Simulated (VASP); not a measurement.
# Mg24H47 (a cell with a defect) in VASP: single point with PBE0

Aim: the single point of Mg24H47 (a cell with a defect) with PBE0.

All numbers are computed with VASP 6.6.1; they aren't measurements. Logs are shortened: lines on timing, memory, paths and dates and some standing lists are left out, and cuts for length are marked.

## Step 1: The cell of the first run

The cell holds a defect, 71 atoms: a = 8.954 Å, b = 8.954 Å, c = 9.023 Å, α = 90.00°, β = 90.00°, γ = 90.00°.

## Step 2: Single point, PBE0, collinear spin, zero start

Contents of POSCAR:

```
Mg24H47
1.0
    8.9543703100      0.0000000000      0.0000000000
    0.0000000000      8.9543703100      0.0000000000
    0.0000000000      0.0000000000      9.0232221000
Mg H
24 47
Direct
    0.2497313306      0.2490567102      0.1664844049
    0.0007119524     -0.0008831070     -0.0000555728
    0.2500766918      0.2508553752      0.4999432337
    0.0006530398     -0.0008432434      0.3334502849
    0.2496918290      0.2490937349      0.8334083140
    0.0006461579     -0.0008107039      0.6664449700
    0.2507736825      0.7490779564      0.1666347323
   -0.0000018140      0.4998088482     -0.0000443455
    0.2510128601      0.7488289786      0.4999656502
   -0.0000711680      0.4995061682      0.3332257121
    0.2507753310      0.7490963249      0.8332721806
   -0.0001350820      0.4995469699      0.6666754036
    0.7509276003      0.2489424347      0.1664112430
    0.5000487725     -0.0001325689     -0.0000361600
    0.7505853063      0.2492534622      0.4999654330
    0.5003419518     -0.0000766075      0.3332480364
    0.7509041526      0.2489541223      0.8335156303
    0.5002991024     -0.0000261048      0.6666966292
    0.7507484812      0.7500983772      0.1664555014
    0.5006218650      0.4992035585     -0.0000772353
    0.7490045869      0.7497716524      0.4999280247
    0.5005968594      0.4992577030      0.3314908346
    0.7507480156      0.7501204779      0.8333946212
    0.5005524660      0.4993032354      0.6683605912
    0.3485294586      0.3459711692     -0.0000554851
    0.4023219469      0.0971305568      0.1668674729
    0.1522680156      0.1517335639     -0.0000490189
    0.0978389927      0.4019900238      0.1665526902
    0.3469917574      0.3481635707      0.3328356197
    0.4021952316      0.0976634475      0.4999513273
    0.1520612915      0.1522291270      0.3336532401
    0.0960024680      0.4009748921      0.4999787214
    0.3469963815      0.3481342111      0.6670514531
    0.4022770798      0.0971366793      0.8330949184
    0.1520702185      0.1522335051      0.6662415749
    0.0978162715      0.4020348882      0.8333351394
    0.3475160132      0.8478876087     -0.0000406823
    0.4028264362      0.5969946195      0.1656851841
    0.1519121315      0.6523837770     -0.0000448148
    0.0983200277      0.9015076056      0.1669232910
    0.3488824969      0.8463845576      0.3336863860
    0.1534725294      0.6509673859      0.3336746926
    0.0986145604      0.9012540491      0.4999514720
    0.3489151470      0.8463643217      0.6662408453
    0.4027876407      0.5969944805      0.8341969023
    0.1534543702      0.6509549364      0.6662493656
    0.0983524416      0.9015506408      0.8329667418
    0.8480588430      0.3470108444     -0.0000483015
    0.9029754776      0.0968101467      0.1665199329
    0.6527581680      0.1518873752     -0.0000341864
    0.5983993033      0.4015488944      0.1664339345
    0.8474435024      0.3473423648      0.3330705464
    0.9026020334      0.0971237820      0.4999455494
    0.6524676015      0.1524592315      0.3330563626
    0.5962383149      0.4036484335      0.4999440828
    0.8474674889      0.3472947509      0.6668668354
    0.9029669091      0.0968263791      0.8333894412
    0.6525011124      0.1524099006      0.6668754485
    0.5983676049      0.4015474817      0.8334023641
    0.8481253995      0.8475338632     -0.0000635754
    0.9026962365      0.5975123482      0.1668518209
    0.6537759304      0.6513736668     -0.0000852285
    0.5978605606      0.9020483184      0.1665572402
    0.8476215016      0.8477263752      0.3336120011
    0.9022093693      0.5976706588      0.4999168265
    0.6516762503      0.6528759705      0.3328231801
    0.5989007500      0.9038622042      0.4999857296
    0.8476802482      0.8476975373      0.6662366998
    0.9026123123      0.5974490468      0.8330831488
    0.6517208288      0.6528495668      0.6670273372
    0.5978590417      0.9020582025      0.8333465494
```

Contents of INCAR.step1:

```
PREC = Accurate
ENCUT = 520
EDIFF = 1E-5
ISMEAR = -1
SIGMA = 0.01
LREAL = Auto
LASPH = True
NELM = 150
ALGO = Normal
ISIF = 2
LWAVE = True
LCHARG = False
ISPIN = 2
MAGMOM = 0 0 0 0 0 0 0 0 0 0 0 0 0 0 0 0 0 0 0 0 0 0 0 0 0 0 0 0 0 0 0 0 0 0 0 0 0 0 0 0 0 0 0 0 0 0 0 0 0 0 0 0 0 0 0 0 0 0 0 0 0 0 0 0 0 0 0 0 0 0 0
LORBIT = 11
NUPDOWN = 1.0
GGA = PE
NBANDS = 92
LUSENCCL = False
```

Contents of INCAR.step2:

```
PREC = Accurate
ENCUT = 520
EDIFF = 1E-7
ISMEAR = -1
SIGMA = 0.01
LREAL = Auto
LASPH = True
NELM = 150
ALGO = Normal
ISIF = 2
LWAVE = False
LCHARG = False
ISPIN = 2
MAGMOM = 0 0 0 0 0 0 0 0 0 0 0 0 0 0 0 0 0 0 0 0 0 0 0 0 0 0 0 0 0 0 0 0 0 0 0 0 0 0 0 0 0 0 0 0 0 0 0 0 0 0 0 0 0 0 0 0 0 0 0 0 0 0 0 0 0 0 0 0 0 0 0
LORBIT = 11
NUPDOWN = 1.0
GGA = PE
LHFCALC = True
AEXX = 0.25
PRECFOCK = Fast
ISTART = 1
NBANDS = 92
LUSENCCL = False
```

Contents of KPOINTS:

```
regular mesh
0
Gamma
  1 1 1
```

Potentials or basis: VASP PAW PBE potentials, release 64 (Mg, H).

The run is started by

```
$ cat potpaw_PBE.64/Mg/POTCAR potpaw_PBE.64/H/POTCAR > POTCAR
$ cp INCAR.step1 INCAR
$ mpirun -np 1 vasp_gam > vasp.out
$ cp INCAR.step2 INCAR
$ mpirun -np 1 vasp_gam > vasp.out
```

OUTCAR:

```text
PREC = Accurate
   ENCUT = 520
   EDIFF = 1E-7
   ISMEAR = -1
   LREAL = Auto
   LASPH = True
   NELM = 150
   ISIF = 2
   ISPIN = 2
   LORBIT = 11
   NUPDOWN = 1.0
   GGA = PE
   LHFCALC = True
   AEXX = 0.25
   PRECFOCK = Fast
   ISTART = 1

 ion  position               nearest neighbor table
   1  0.250  0.249  0.166-  26 1.93  28 1.93  27 1.94  31 1.95  25 1.95  29 1.95   5 3.01   3 3.01
                             2 3.50   4 3.50  14 3.50  16 3.50  22 3.50  10 3.51   8 3.51  20 3.51
   2  0.001  0.999  1.000-  60 1.93  27 1.93  57 1.95  49 1.95  47 1.95  40 1.95   6 3.01   4 3.01
                             5 3.50   1 3.50  19 3.50  23 3.50  13 3.50  17 3.50  11 3.51   7 3.51
   3  0.250  0.251  0.500-  32 1.93  30 1.93  33 1.95  29 1.95  31 1.95  35 1.95   1 3.01   5 3.01
                            10 3.50  12 3.50  24 3.51  22 3.51   6 3.51   4 3.51  18 3.51  16 3.51
   4  0.001  0.999  0.333-  64 1.93  31 1.93  40 1.95  43 1.95  53 1.95  49 1.95   6 3.00   2 3.01
                             1 3.50  19 3.50  13 3.50  15 3.51   7 3.51   9 3.51  21 3.51   3 3.51
   5  0.250  0.249  0.833-  34 1.93  36 1.93  27 1.94  35 1.95  25 1.95  33 1.95   1 3.01   3 3.01
                             2 3.50   6 3.50  14 3.50  18 3.50  24 3.50  12 3.51   8 3.51  20 3.51
   6  0.001  0.999  0.666-  68 1.93  35 1.93  47 1.95  43 1.95  53 1.95  57 1.95   4 3.00   2 3.01
                             5 3.50  23 3.50  17 3.50  15 3.50  11 3.51   9 3.51  21 3.51   3 3.51
   7  0.251  0.749  0.167-  38 1.93  40 1.93  37 1.95  39 1.95  42 1.95  41 1.95   9 3.01  11 3.01
                            22 3.50  20 3.50   8 3.51  14 3.51   2 3.51   4 3.51  10 3.51  16 3.51
   8  1.000  0.500  1.000-  39 1.93  48 1.93  69 1.95  61 1.95  36 1.95  28 1.95  10 3.01  12 3.01
                            19 3.50  23 3.50  13 3.50  17 3.50   7 3.51  11 3.51   5 3.51   1 3.51
   9  0.251  0.749  0.500-  43 1.93  42 1.94  41 1.94  44 1.94  46 1.94  11 3.01   7 3.01  24 3.51
[... 76 lines left out ...]
  70  0.652  0.653  0.667-  24 1.93  21 1.95  23 1.95
  71  0.598  0.902  0.833-  23 1.93  18 1.95  14 1.95

  LATTYP: Found a simple tetragonal cell.
 ALAT       =     8.9543703100
 C/A-ratio  =     1.0076891828

  Lattice vectors:

 A1 = (   8.9543703100,   0.0000000000,   0.0000000000)
 A2 = (   0.0000000000,   8.9543703100,   0.0000000000)
 A3 = (   0.0000000000,   0.0000000000,   9.0232221000)

Analysis of symmetry for initial positions (statically):
=====================================================================
 Subroutine PRICEL returns:
 Original cell was already a primitive cell.

 Routine SETGRP: Setting up the symmetry group for a
 simple tetragonal supercell.

 Subroutine GETGRP returns: Found  1 space group operations
 (whereof  1 operations were pure point group operations)
 out of a pool of 16 trial point group operations.

The static configuration has the point symmetry C_1 .

Analysis of symmetry for dynamics (positions and initial velocities):
=====================================================================
 Subroutine PRICEL returns:
 Original cell was already a primitive cell.
[... 297 lines left out ...]
 Fermi energy:         1.2201078529

 spin component 1

 k-point     1 :       0.0000    0.0000    0.0000
  band No.  band energies     occupation
      1      -8.8686      1.00000
      2      -7.0881      1.00000
      3      -7.0757      1.00000
      4      -7.0697      1.00000
      5      -7.0627      1.00000
      6      -7.0592      1.00000
[... 51 lines left out ...]
     58       5.6169      0.00000
     59       5.6297      0.00000
 Fermi energy:        -1.8117682401

 spin component 2

 k-point     1 :       0.0000    0.0000    0.0000
  band No.  band energies     occupation
      1      -8.8381      1.00000
      2      -7.0648      1.00000
      3      -7.0621      1.00000
      4      -7.0492      1.00000
      5      -7.0439      1.00000
      6      -7.0418      1.00000
[... 51 lines left out ...]
     58       5.6374      0.00000
     59       5.6438      0.00000
 [bands above 59 left out]

------------------------ aborting loop because EDIFF is reached ----------------------------------------

  FORCE on cell =-STRESS in cart. coord.  units (eV):
  Direction    XX          YY          ZZ          XY          YZ          ZX
  --------------------------------------------------------------------------------------
  -------------------------------------------------------------------------------------
  Total        0.9928961      1.0018417     -2.4910230      0.1990702     -0.0004658     -0.0004101
  in kB        2.1987844      2.2185945     -5.5164103      0.4408441     -0.0010315     -0.0009081
  external PRESSURE =      -0.3663438 kB  Pullay stress =       0.0000000 kB

 VOLUME and BASIS-vectors are now :
 -----------------------------------------------------------------------------
  energy-cutoff  :      520.00
  volume of cell :      723.49
      direct lattice vectors                 reciprocal lattice vectors
     8.954370310  0.000000000  0.000000000     0.111677311  0.000000000  0.000000000
     0.000000000  8.954370310  0.000000000     0.000000000  0.111677311  0.000000000
     0.000000000  0.000000000  9.023222100     0.000000000  0.000000000  0.110825156

 POSITION                                       TOTAL-FORCE (eV/Angst)
 -----------------------------------------------------------------------------------
      2.23619      2.23015      1.50223         0.001196      0.005010      0.004904
      0.00638      8.94646      9.02272         0.003012     -0.002730     -0.000018
      2.23928      2.24625      4.51110         0.001624      0.007123      0.000259
      0.00585      8.94682      3.00880        -0.000595      0.001083      0.002722
      2.23583      2.23048      7.52003         0.001621      0.004706     -0.004816
      0.00579      8.94711      6.01348        -0.000475      0.001045     -0.002987
[... 63 lines left out ...]
      5.83575      5.84586      6.01874         0.007082      0.004485      0.002756
      5.35345      8.07736      7.51947        -0.003162      0.006100      0.002394
 -----------------------------------------------------------------------------------
    total drift:                                0.010716     -0.017893      0.002732

  FREE ENERGIE OF THE ION-ELECTRON SYSTEM (eV)
  ---------------------------------------------------
  free  energy   TOTEN  =      -243.3704683376 eV

  energy  without entropy=     -243.3704683376  energy(sigma->0) =     -243.37046834

 total charge

# of ion       s       p       d       tot
------------------------------------------
    1        0.146   0.155   0.041   0.342
    2        0.146   0.155   0.041   0.342
    3        0.145   0.154   0.041   0.340
    4        0.146   0.154   0.041   0.341
    5        0.146   0.155   0.041   0.342
    6        0.146   0.154   0.041   0.341
[... 63 lines left out ...]
   70        0.576   0.002   0.000   0.578
   71        0.578   0.002   0.000   0.580
--------------------------------------------------
tot         30.665   3.777   0.972  35.413

 magnetization (x)

# of ion       s       p       d       tot
------------------------------------------
    1        0.001   0.001   0.000   0.002
    2        0.000   0.001   0.000   0.001
    3       -0.000  -0.000   0.000   0.000
    4        0.001  -0.000   0.000   0.001
    5        0.001   0.001   0.000   0.002
    6        0.001  -0.000   0.000   0.001
[... 63 lines left out ...]
   70        0.004   0.000   0.000   0.004
   71       -0.000   0.000   0.000  -0.000
--------------------------------------------------
tot          0.118   0.066   0.014   0.199
```

Wall time 5.6 min (1 × NVIDIA H100 80GB with 1 thread of AMD EPYC 7R13 (Zen 3), shared host); peak memory 1.6 GiB.

Results:

```
Free energy                                           : -243.3705 eV
Pressure                                              : 0.0 GPa
Largest force                                         : 0.010 eV/Å
Net moment                                            : 1.00 μB per cell
Site moments                                          : Mg +0.00, +0.03, +0.01 (each value once); H +0.00, -0.00, +0.01 (each value once) μB
Valence electrons inside the program's atomic spheres : Mg 0.34; H 0.58, 0.57 (each value once)
```

Forces in eV/Å, atoms in the order of the input:
```
Mg   0.001  0.005  0.005
Mg   0.003 -0.003  0.000
Mg   0.002  0.007  0.000
Mg  -0.001  0.001  0.003
Mg   0.002  0.005 -0.005
Mg   0.000  0.001 -0.003
Mg   0.003 -0.003  0.006
Mg   0.003  0.000  0.000
Mg  -0.006  0.005  0.000
Mg   0.005  0.000  0.005
Mg   0.002 -0.003 -0.005
Mg   0.005  0.000 -0.005
Mg  -0.005  0.004  0.006
Mg   0.000 -0.003  0.000
Mg  -0.001  0.001  0.000
Mg   0.000 -0.004  0.005
Mg  -0.004  0.004 -0.006
Mg   0.001 -0.005 -0.005
Mg  -0.005 -0.001  0.005
Mg   0.001  0.000  0.000
Mg  -0.007 -0.002  0.000
Mg   0.004 -0.004 -0.006
Mg  -0.005 -0.001 -0.005
Mg   0.004 -0.004  0.006
H   -0.006 -0.002  0.000
H    0.004 -0.004 -0.003
H    0.003  0.002  0.000
H   -0.006  0.003 -0.002
H   -0.005 -0.008 -0.002
H    0.004 -0.002  0.000
H    0.005  0.002 -0.004
H   -0.004  0.004 -0.001
H   -0.004 -0.008  0.003
H    0.005 -0.004  0.002
H    0.005  0.002  0.004
H   -0.006  0.003  0.003
H   -0.004 -0.006  0.000
H    0.004 -0.004 -0.006
H    0.007  0.004  0.000
H   -0.004  0.005 -0.002
H   -0.003 -0.003 -0.004
H    0.003  0.003 -0.004
H   -0.006  0.006  0.000
H   -0.004 -0.003  0.003
H    0.004 -0.004  0.006
H    0.003  0.004  0.003
H   -0.005  0.004  0.002
H   -0.003 -0.004  0.000
H    0.003 -0.003  0.000
H    0.004  0.002  0.000
H   -0.004  0.004 -0.002
H   -0.004 -0.004  0.001
H    0.006 -0.005  0.000
H    0.004  0.004  0.001
H   -0.006  0.005  0.000
H   -0.004 -0.003 -0.002
H    0.004 -0.004  0.000
H    0.003  0.005 -0.002
H   -0.004  0.004  0.003
H   -0.002 -0.003  0.000
H    0.004 -0.005 -0.003
H    0.003  0.006  0.001
H   -0.003  0.006 -0.002
H   -0.002 -0.005 -0.003
H    0.002 -0.004  0.001
H    0.008  0.004 -0.002
H   -0.004  0.004  0.000
H   -0.003 -0.005  0.004
H    0.004 -0.004  0.002
H    0.007  0.004  0.003
H   -0.003  0.006  0.002
```

Caveat: the k points lie up to 0.70 Å⁻¹ apart; the PAW data sets were made with another functional, which shifts forces and pressure a little; the total moment is fixed, so each spin has its own Fermi level.
